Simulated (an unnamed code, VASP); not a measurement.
## K2Te in two plane-wave programs

Wanted: the spread between two codes on one cell, functional and k mesh. The cell comes out of the VASP series on this material, whose earlier steps may have relaxed, scaled or displaced it; both programs get it as it stands.

Calculated with the unnamed code; plane waves, with VASP 6.6.1 beside it; single point at LDA, band structure at LDA, spin-orbit coupling and band structure at LDA.

### 1. Starting point

Symmetry: Fm-3m, No. 225, cubic system. Conventional cell: a = 8.152 Å, b = 8.152 Å, c = 8.152 Å, α = 90.00°, β = 90.00°, γ = 90.00°. Nearest to K lie 4 Te at 3.53 Å. Nearest to Te lie 8 K at 3.53 Å. Farther neighbours and most contacts between anions are not listed.

### 2. VASP: single point, LDA

With cell and atoms fixed, the geometry can't cause a difference; cores, projectors, grids and the points listed under the comparison can.

Lines of VASP's logs that name or quote its potential files are left out.

The input, INCAR:

```
SYSTEM = K2Te
PREC = Accurate
ENCUT = 400
EDIFF = 1E-08
NELM = 100
ISMEAR = 0
SIGMA = 0.02
LREAL = .FALSE.
ALGO = Normal
GGA = CA
NBANDS = 18
LORBIT = 11
LWAVE = .FALSE.
LCHARG = .FALSE.
KPAR = 4
```

The input, POSCAR:

```
K2Te
1.0
    0.0000000000      4.0760000000      4.0760000000
    4.0760000000      0.0000000000      4.0760000000
    4.0760000000      4.0760000000      0.0000000000
K Te
2 1
Direct
    0.2500000000      0.2500000000      0.2500000000
    0.7500000000      0.7500000000      0.7500000000
    0.0000000000      0.0000000000      0.0000000000
```

The input, KPOINTS:

```
Automatic mesh
0
Gamma
6 6 6
0 0 0
```

The input, KPOINTS_OPT:

```
points round the band edges
26
Reciprocal
  0.5000000000   0.0000000000   0.0000000000 1
  0.0000000000   0.0000000000   0.0000000000 1
  0.5000000000  -0.0051897244  -0.0051897244 1
  0.5000000000   0.0051897244   0.0051897244 1
  0.4948102756   0.0000000000  -0.0051897244 1
  0.5051897244   0.0000000000   0.0051897244 1
  0.4948102756  -0.0051897244   0.0000000000 1
  0.5051897244   0.0051897244   0.0000000000 1
  0.5000000000  -0.0194614664  -0.0194614664 1
  0.5000000000   0.0194614664   0.0194614664 1
  0.4805385336   0.0000000000  -0.0194614664 1
  0.5194614664   0.0000000000   0.0194614664 1
  0.4805385336  -0.0194614664   0.0000000000 1
  0.5194614664   0.0194614664   0.0000000000 1
 -0.0000000000  -0.0051897244  -0.0051897244 1
  0.0000000000   0.0051897244   0.0051897244 1
 -0.0051897244   0.0000000000  -0.0051897244 1
  0.0051897244   0.0000000000   0.0051897244 1
 -0.0051897244  -0.0051897244   0.0000000000 1
  0.0051897244   0.0051897244   0.0000000000 1
 -0.0000000000  -0.0194614664  -0.0194614664 1
  0.0000000000   0.0194614664   0.0194614664 1
 -0.0194614664   0.0000000000  -0.0194614664 1
  0.0194614664   0.0000000000   0.0194614664 1
 -0.0194614664  -0.0194614664   0.0000000000 1
  0.0194614664   0.0194614664   0.0000000000 1
```

The projector-augmented-wave data sets are K_sv and Te (LDA family, release 64).

Started as:

```sh
mpirun -np 4 vasp_std
```

Numbers of over 12 decimals in the logs are rounded to 6 here.

The log of the run:

```text
[banner, memory and clock lines left out]
running    4 mpi-ranks, on    1 nodes
 distrk:  each k-point on    1 cores,    4 groups
 distr:  one band on    1 cores,    1 groups

 POSCAR found type information on POSCAR K Te
 POSCAR found :  2 types and       3 ions
 LDA part: xc-table for (Slater(with rela. corr.)+CA(PZ))
 , standard interpolation
 POSCAR, INCAR and KPOINTS ok, starting setup
 FFT: planning ... GRIDC
 FFT: planning ... GRID_SOFT
 FFT: planning ... GRID
 WAVECAR not read
 entering main loop
       N       E                     dE             d eps       ncg     rms          rms(c)
DAV:   1     0.125551458613E+03    0.12555E+03   -0.90940E+03   584   0.897E+02
DAV:   2     0.319391387969E+00   -0.12523E+03   -0.12190E+03   648   0.281E+02
DAV:   3    -0.958576715451E+01   -0.99052E+01   -0.98768E+01  1090   0.585E+01
DAV:   4    -0.987773596997E+01   -0.29197E+00   -0.29185E+00   822   0.960E+00
DAV:   5    -0.989380954573E+01   -0.16074E-01   -0.16071E-01   918   0.149E+00    0.481E+00
DAV:   6    -0.931799849226E+01    0.57581E+00   -0.12161E+00   632   0.315E+00    0.380E+00
DAV:   7    -0.921418877687E+01    0.10381E+00   -0.67458E-01   690   0.221E+00    0.203E+00
DAV:   8    -0.921900851682E+01   -0.48197E-02   -0.10590E-01   706   0.143E+00    0.417E-01
DAV:   9    -0.921620074042E+01    0.28078E-02   -0.18786E-02   900   0.435E-01    0.155E-01
DAV:  10    -0.921699265984E+01   -0.79192E-03   -0.14494E-03   730   0.152E-01    0.566E-02
DAV:  11    -0.921714385196E+01   -0.15119E-03   -0.47255E-04   778   0.758E-02    0.318E-02
DAV:  12    -0.921715125696E+01   -0.74050E-05   -0.33933E-05   856   0.196E-02    0.221E-02
DAV:  13    -0.921716190443E+01   -0.10647E-04   -0.11672E-05   756   0.160E-02    0.618E-03
DAV:  14    -0.921716194277E+01   -0.38344E-07   -0.31598E-07   794   0.293E-03    0.371E-03
DAV:  15    -0.921716189917E+01    0.43601E-07   -0.31679E-07   796   0.369E-03    0.112E-03
DAV:  16    -0.921716189796E+01    0.12114E-08   -0.12273E-07   762   0.149E-03    0.480E-04
DAV:  17    -0.921716189763E+01    0.33629E-09   -0.84928E-09   468   0.637E-04
   1 F= -.92171619E+01 E0= -.92171619E+01  d E =-.301786E-32
 Start KPOINTS_OPT (optional k-point list driver)
k-point batch [1-16\26]
       N       E                     dE             ncg
DAV:   1    -0.253458419399E+04   -0.89835E+04      576
DAV:   2    -0.459989581306E+04   -0.20653E+04      620
DAV:   3    -0.477916251046E+04   -0.17927E+03     1100
DAV:   4    -0.478576739185E+04   -0.66049E+01      742
DAV:   5    -0.478605221225E+04   -0.28482E+00      942
DAV:   6    -0.478605653578E+04   -0.43235E-02      760
DAV:   7    -0.478605672785E+04   -0.19208E-03     1000
DAV:   8    -0.478605673533E+04   -0.74781E-05      816
DAV:   9    -0.478605673573E+04   -0.40216E-06      872
DAV:  10    -0.478605673575E+04   -0.18736E-07      592
DAV:  11    -0.478605673575E+04   -0.18317E-08      568
k-point batch [17-26\26]
       N       E                     dE             ncg
DAV:   1     0.287273391465E+03   -0.22625E+04      360
DAV:   2    -0.984749264070E+03   -0.12720E+04      382
DAV:   3    -0.109324341675E+04   -0.10849E+03      668
DAV:   4    -0.109623958344E+04   -0.29962E+01      448
DAV:   5    -0.109644291396E+04   -0.20333E+00      630
DAV:   6    -0.109644495230E+04   -0.20383E-02      534
DAV:   7    -0.109644501841E+04   -0.66114E-04      702
DAV:   8    -0.109644501926E+04   -0.85036E-06      536
DAV:   9    -0.109644501930E+04   -0.37367E-07      654
DAV:  10    -0.109644501930E+04   -0.15559E-08      448
```

OUTCAR, selected parts (step 2):

```text
ion  position               nearest neighbor table
   1  0.250  0.250  0.250-   3 3.53   3 3.53   3 3.53   3 3.53
   2  0.750  0.750  0.750-   3 3.53   3 3.53   3 3.53   3 3.53
   3  0.000  0.000  0.000-   2 3.53   2 3.53   2 3.53   1 3.53   1 3.53   1 3.53   2 3.53   1 3.53

  LATTYP: Found a face centered cubic cell.
 ALAT       =     8.1520000000

 Subroutine GETGRP returns: Found 48 space group operations
 (whereof 48 operations were pure point group operations)

The static configuration has the point symmetry O_h .

 Found     16 irreducible k-points:

   k-points           NKPTS =     16   k-points in BZ     NKDIM =     16   number of bands    NBANDS=     18

   dimension x,y,z NGX =    40 NGY =   40 NGZ =   40
   dimension x,y,z NGXF=    80 NGYF=   80 NGZF=   80

   ENCUT  =  400.0 eV  29.40 Ry    5.42 a.u.   9.40  9.40  9.40*2*pi/ulx,y,z

   NELECT =      24.0000    total number of electrons

 k-points in reciprocal lattice and weights: Automatic mesh
   0.00000000  0.00000000  0.00000000       0.005
   0.16666667  0.00000000  0.00000000       0.037
   0.33333333  0.00000000  0.00000000       0.037
   0.50000000  0.00000000  0.00000000       0.019
   0.16666667  0.16666667  0.00000000       0.028
   0.33333333  0.16666667  0.00000000       0.111
   0.50000000  0.16666667  0.00000000       0.111
  -0.33333333  0.16666667  0.00000000       0.111
  -0.16666667  0.16666667  0.00000000       0.056
[...]
-0.33333333  0.33333333  0.16666667       0.111
  -0.33333333  0.50000000  0.16666667       0.056

 average (electrostatic) potential at core
       1 -36.5123       2 -36.5123       3 -93.0418

 E-fermi :  -0.2346

 k-point     1 :       0.0000    0.0000    0.0000
  band No.  band energies     occupation
    ...
      8     -13.2278      2.00000
      9      -8.9890      2.00000
     10      -0.4581      2.00000
     11      -0.4581      2.00000
     12      -0.4581      2.00000
     13       1.5738      0.00000
     14       4.4406      0.00000
     15       4.4406      0.00000
     16       5.9804      0.00000
     17       5.9804      0.00000
    ...

 k-point     2 :       0.1667    0.0000    0.0000
  band No.  band energies     occupation
    ...
      8     -13.2361      2.00000
      9      -8.9548      2.00000
     10      -0.7207      2.00000
     11      -0.4431      2.00000
     12      -0.4431      2.00000
     13       2.1213      0.00000
     14       4.4207      0.00000
     15       4.4207      0.00000
     16       5.5852      0.00000
     17       5.8760      0.00000
    ...

 k-point     3 :       0.3333    0.0000    0.0000
  band No.  band energies     occupation
    ...
      8     -13.2584      2.00000
      9      -8.8873      2.00000
     10      -1.0426      2.00000
     11      -0.4138      2.00000
     12      -0.4138      2.00000
     13       2.9964      0.00000
     14       4.4321      0.00000
     15       4.4321      0.00000
     16       4.6384      0.00000
     17       5.8631      0.00000
    ...

  Total       -0.9581300     -0.9581300     -0.9581300      0.0000000      0.0000000      0.0000000
  in kB      -11.3345035    -11.3345035    -11.3345035      0.0000000      0.0000000      0.0000000
  external PRESSURE =     -11.3345035 kB  Pullay stress =       0.0000000 kB

  energy-cutoff  :      400.00
  volume of cell :      135.44
      direct lattice vectors                 reciprocal lattice vectors
     0.000000000  4.076000000  4.076000000    -0.122669284  0.122669284  0.122669284
     4.076000000  0.000000000  4.076000000     0.122669284 -0.122669284  0.122669284
     4.076000000  4.076000000  0.000000000     0.122669284  0.122669284 -0.122669284

 POSITION                                       TOTAL-FORCE (eV/Angst)
 -----------------------------------------------------------------------------------
      2.03800      2.03800      2.03800         0.000000      0.000000      0.000000
      6.11400      6.11400      6.11400        -0.000000     -0.000000     -0.000000
      0.00000      0.00000      0.00000         0.000000     -0.000000      0.000000
 -----------------------------------------------------------------------------------
    total drift:                                0.000000     -0.000000      0.000000

  FREE ENERGIE OF THE ION-ELECTRON SYSTEM (eV)
  ---------------------------------------------------
  free  energy   TOTEN  =        -9.2171618976 eV

  energy  without entropy=       -9.2171618976  energy(sigma->0) =       -9.21716190

 total charge
# of ion       s       p       d       tot
------------------------------------------
    1        1.964   5.555   0.028   7.546
    2        1.964   5.555   0.028   7.546
    3        1.345   2.094   0.001   3.440
--------------------------------------------------
tot          5.272  13.204   0.057  18.533

[... 3 further parts left out ...]
```

The run ends at a pressure of -1.13 GPa.

### 3. The unnamed code: single point, LDA

The unnamed code runs on its default PAW (the set named soft_2) files.

The same cell, functional (in two slightly different forms), mesh and smearing now go to the unnamed code, which takes its cutoff from its data sets.

The input, input.yaml:

```yaml
crystal:
  lattice:
    - [0.0, 4.076, 4.076]
    - [4.076, 0.0, 4.076]
    - [4.076, 4.076, 0.0]
  atoms:
    - { symbol: K, position: [0.25, 0.25, 0.25] }
    - { symbol: K, position: [0.75, 0.75, 0.75] }
    - { symbol: Te, position: [0.0, 0.0, 0.0] }
hamiltonian:
  xc: lda
  pseudopotentials: { kind: paw }
kpoints:
  mp_grid: { grid: [6, 6, 6] }
scf:
  occupations: { method: gaussian, width: 0.02 }
  n_extra_bands: 4
output:
  forces: true
  stress: true
  eigenvalues: true
```

Started as:

```sh
dft run input.yaml --threads 2 --pin off --max-ram 4608MiB --backend cpu --events-out ev --progress --plain --runs-dir out
```

The log of the run:

```text
scf.n_extra_bands = 4 over 17 filled bands (N_el = 34.0): the run solves 21 bands
Engine: dft, aarch64-unknown-linux-gnu
Pseudopotentials: kind: paw
Pseudopotential: K, paw, valence charge 9, recommended cutoff 420 eV (normal), K.paw
Pseudopotential: Te, paw, valence charge 16, recommended cutoff 420 eV (normal), Te.paw
Functional definition: SPW92
  exchange = slater_x
  correlation = pw_c
Crystal: 3 atoms, lattice volume = 135.436 Å³
Basis set: ecut = 420 eV, 2685 PW (Γ)
Bands: 21, of which v1, the nominal top of the filled ones, is band 17 counted from 1 (16 counted from 0)
Symmetry: 48 space group operations
Space group: Fm-3m (ITA 225), of the structure as read, at distance tolerance 5.1e-5 Å
k-points: 16 of 216
Non-local potential: K, projectors of the file, l = 0: 3, l = 1: 2, l = 2: 2
Non-local potential: Te, projectors of the file, l = 0: 2, l = 1: 2, l = 2: 2, l = 3: 2
PAW form: soft (Blöchl's): semilocal exchange-correlation on the pseudo side does not see the compensation charge
PAW frozen core: K, regenerated for the run's functional, and the local potential with it (the file was generated under x = pbe(κ = 0.804, μ = 0.219515), c = pbe(β = 0.066725))
PAW frozen core: Te, regenerated for the run's functional, and the local potential with it (the file was generated under x = pbe(κ = 0.804, μ = 0.219515), c = pbe(β = 0.066725))
PAW one-centre angular grid: K, 110 points (default); XC on 64 Gauss nodes
PAW one-centre angular grid: Te, 590 points (default); XC on 64 Gauss nodes
Initial density: superposition of atomic densities (neutral atoms: chi_scale 0, normalization atom), corrected by the library's trained network
Initial wavefunctions: pseudopotential atomic-orbital guess
Functional: x = slater, c = lda
SCF iter   1: F=—  HF=-9822.790437 eV  |F-HF|=—  |Δ(HF+E_count)|=         —  Δρ=4.28e-3  dr2=1.20e-2  ethr=1.77e-3  ⟨swp⟩=6.9  Hψ=1875  notcnv=0
preconditioner: auto → none  [insulator: Δε(μ)=1.956 eV  Ē_g=13.224 eV  σ=0.020 eV  W_gap=1.00  n_scr=14 (ndim 8)  ℏωp=14.3 eV  f_vac=0.194  D(μ)=0.00/eV (n_scr^D=0)  ε∞_Penn≈2.2]
SCF iter   2: F=—  HF=-9822.787064 eV  |F-HF|=—  |Δ(HF+E_count)|=   3.37e-3  Δρ=2.09e-3  dr2=2.31e-3  ethr=3.53e-5  ⟨swp⟩=2.1  Hψ=549  notcnv=0
SCF iter   3: F=—  HF=-9822.786697 eV  |F-HF|=—  |Δ(HF+E_count)|=   3.68e-4  Δρ=1.89e-4  dr2=1.08e-4  ethr=6.78e-6  ⟨swp⟩=1.9  Hψ=516  notcnv=0
SCF iter   4: F=—  HF=-9822.786670 eV  |F-HF|=—  |Δ(HF+E_count)|=   2.64e-5  Δρ=5.63e-5  dr2=7.69e-6  ethr=3.19e-7  ⟨swp⟩=2.0  Hψ=400  notcnv=0
SCF iter   5: F=—  HF=-9822.786669 eV  |F-HF|=—  |Δ(HF+E_count)|=   1.30e-6  Δρ=1.14e-5  dr2=2.85e-7  ethr=2.26e-8  ⟨swp⟩=2.0  Hψ=608  notcnv=0
SCF iter   6: F=-9822.786669 eV  HF=-9822.786669 eV  |F-HF|=1.26e-9  |Δ(HF+E_count)|=   2.17e-8  Δρ=3.57e-6  dr2=1.39e-8  ethr=2.94e-10  ⟨swp⟩=6.6  Hψ=1458  notcnv=0
SCF 1 converged in 6 iterations: F = -9822.786669 eV  dr2 = 1.39e-8
  greatest PAW one-centre occupation: 0.999 electrons in one spin orbital (limit 2), on the Te atom at site 2 (counted from 0), in its partial waves of l = 2
SCF converged after 6 iterations
Free energy (F): -9822.786669 eV
Harris-Foulkes:  -9822.786669 eV  (|F-HF|=1.26e-9)
Internal energy: -9822.786669 eV  (E = F + TS)
E sigma→0 (E₀):  -9822.786669 eV
Fermi energy:    3.274478 eV
--- Per-component energies (eV) ---
  E_band       = -553.811781
  E_kinetic    = 688.783168
  E_local      = -3101.838693  (includes V_loc(G=0)·N_el)
  E_nonlocal   = -273.350390
  E_hartree    = 1504.502661
  E_xc         = -389.423684
  E_vxc        = -431.479656  (∫ρ·V_xc dr)
  E_paw        = -5996.151559  (= ΣΔE_a)
  E_vpaw       = -444.935076  (= ΣTr[D̂ρ^β])
  E_aug_tail   = -0.000202  (compensation charges beyond the density's cutoff)
  E_ewald      = -2256.501632
  E_core_change = 1.193661  (= ΣΔE_core)
  E_smearing   = -0.000000  (= −TS)
  E_closure    = -0.000000  (closes the sum)
  Σ components = -9822.786669   (vs F -9822.786669, Δ=0.00e0)
--- Forces (eV/Å), atoms counted from 1 ---
  atom   1  K      0.00000000    -0.00000000    -0.00000000
  atom   2  K      0.00000000    -0.00000000    -0.00000000
  atom   3  Te    -0.00000000     0.00000000     0.00000000
  max |Σ_I F_I| component: 1.62e-17 eV/Å
--- Stress (GPa, compression-positive) ---
       -1.173593       0.000000       0.000000
        0.000000      -1.173593       0.000000
        0.000000      -0.000000      -1.173593
  P = ⅓ Tr σ = -1.1736 GPa (-11.736 kbar)
--- Band table (eV; the first three rows and the last of 16) ---
  k-point 0: bands = [... 13 lower, -6.3442, 2.2345, 2.2345, 2.2345, 4.2556, 7.1467, 7.1467, 8.6830]
  k-point 1: bands = [... 13 lower, -6.3105, 1.9720, 2.2494, 2.2494, 4.8035, 7.1254, 7.1254, 8.2832]
  k-point 2: bands = [... 13 lower, -6.2440, 1.6512, 2.2787, 2.2787, 5.6804, 7.1342, 7.1342, 7.3300]
  k-point 15: bands = [... 13 lower, -6.1720, 1.6482, 2.0428, 2.2480, 5.4967, 6.7976, 7.6503, 7.9836]
```

The job ended after 2.5 s (2 threads of Arm Neoverse N1, shared host; peak memory 0.34 GiB; 4.6 s of CPU time).

Reading the cycles: dr2 is the Hartree energy of the density residual (eV), the measure of convergence; HF is the Harris–Foulkes estimate of the energy, which meets the free energy F at convergence.

The run ends at a pressure of -1.17 GPa.

### 4. Differences

Known differences besides the PAW data sets themselves: the two LDA forms differ slightly; the data sets hold 34 valence electrons in the unnamed code (default PAW (the set named soft_2) files) and 24 in VASP; the cutoff is 420 eV in the unnamed code and 400 eV in VASP; the unnamed code makes its cores anew for this functional, VASP keeps those of its LDA data sets. Total energies have different zeros and are not compared.

The two programs side by side:

```
              quantity  unnamed  VASP  difference
        pressure (GPa)   -1.17  -1.13       -0.04
gap on the k mesh (eV)   1.963  1.973      -0.011
```

The unnamed code's pressure holds a Pulay correction of 0.01 GPa; VASP's holds none.

### 5. What moves the difference

An all-electron run, which needs no data sets, serves as referee.

```
                              run  difference in gap on the k mesh (eV)
                         as above                                -0.011
The unnamed code's all-electron LAPW method                                -0.011
```

The further unnamed-code run took 6.6 s on 2 threads of Arm Neoverse N1, shared host.

### 6. The unnamed code: band structure, LDA, spin-orbit coupling

The same path points are solved in both programs, so levels can be compared one by one.

The cell comes out of the VASP series on this material, whose earlier steps may have relaxed, scaled or displaced it; both programs get it as it stands.

input.yaml, the sections that differ from step 3:

```yaml
hamiltonian:
  xc: lda
  pseudopotentials: { kind: paw_fr }
magnetization:
  noncollinear: true
  spin_orbit: true
kpoints:
  mp_grid: { grid: [6, 6, 6] }
  band_path:
    path:
      - [0.0, 0.0, 0.0]
      - [0.16667, 0.0, 0.16667]
      - [0.33333, 0.0, 0.33333]
      - [0.5, 0.0, 0.5]
      - [0.5, 0.08333, 0.58333]
      - [0.5, 0.18333, 0.68333]
      - [0.5, 0.25, 0.75]
      - [0.45, 0.3, 0.75]
      - [0.40833, 0.34167, 0.75]
      - [0.35, 0.35, 0.7]
      - [0.225, 0.225, 0.45]
      - [0.075, 0.075, 0.15]
      - [0.03333, 0.03333, 0.03333]
      - [0.23333, 0.23333, 0.23333]
      - [0.4, 0.4, 0.4]
      - [0.5, 0.5, 0.5]
      - [0.51667, 0.46667, 0.51667]
      - [0.55833, 0.38333, 0.55833]
      - [0.60833, 0.28333, 0.60833]
      - [0.60833, 0.25, 0.64167]
      - [0.55833, 0.25, 0.69167]
      - [0.51667, 0.25, 0.73333]
      - [0.5, 0.3, 0.7]
      - [0.5, 0.38333, 0.61667]
      - [0.5, 0.48333, 0.51667]
      - [0.475, 0.475, 0.55]
      - [0.425, 0.425, 0.65]
      - [0.38333, 0.38333, 0.73333]
      - [0.59167, 0.18333, 0.59167]
      - [0.55, 0.1, 0.55]
      - [0.5, 0.0, 0.5]
    npoints: 1
scf:
  occupations: { method: gaussian, width: 0.02 }
  n_extra_bands: 14
# crystal, output: as in step 3
```

The log of the run:

```text
[...]
non-collinear run that drives no moment, with spin-orbit: no starting moment large enough to seed its density (crystal.atoms[].spin), no starting occupations that ask for one, no magnetisation constraint and no magnetic field, so the semilocal B_xc is pinned to zero
Crystal: 3 atoms, lattice volume = 135.436 Å³
Basis set: ecut = 420 eV, 2685 PW (Γ)
[...]
k-point 0: bands = [... 30 lower, 2.4407, 2.4407, 2.4407, 2.4407, 4.2552, 4.2552, 7.1453, 7.1453, ... 10 higher]
  k-point 1: bands = [... 30 lower, 2.2721, 2.2721, 2.4572, 2.4572, 4.8055, 4.8055, 7.1231, 7.1231, ... 10 higher]
  k-point 2: bands = [... 30 lower, 2.1676, 2.1676, 2.4896, 2.4896, 5.6808, 5.6808, 7.1308, 7.1308, ... 10 higher]
  k-point 15: bands = [... 30 lower, 2.0545, 2.0545, 2.3661, 2.3661, 5.4930, 5.4930, 6.7934, 6.7934, ... 10 higher]
[key lines of the parts left out:]
SCF converged after 7 iterations
Magnetization: |M| = 0.0000 μB,  M = (+0.0000, +0.0000, +0.0000) μB
Free energy (F): -9825.429167 eV
Fermi energy:    3.380430 eV
P = ⅓ Tr σ = -1.1601 GPa (-11.601 kbar)
```

It took 42 s on 2 threads; peak memory 0.6 GiB.

[end of part 1 of 2]

[Lines on the potential files, build, host, timing and source positions are cut from VASP's logs without a mark.]

[Logs are printed without paths, hosts, clocks, repeated set-up lines and the standing remarks that a program may print on its own settings, such as how far it seeks lower states.]

[Hosts, paths, dates, database ids (printed as entryN), source tags and the programs' standing remarks are cut or masked in the printed files.]
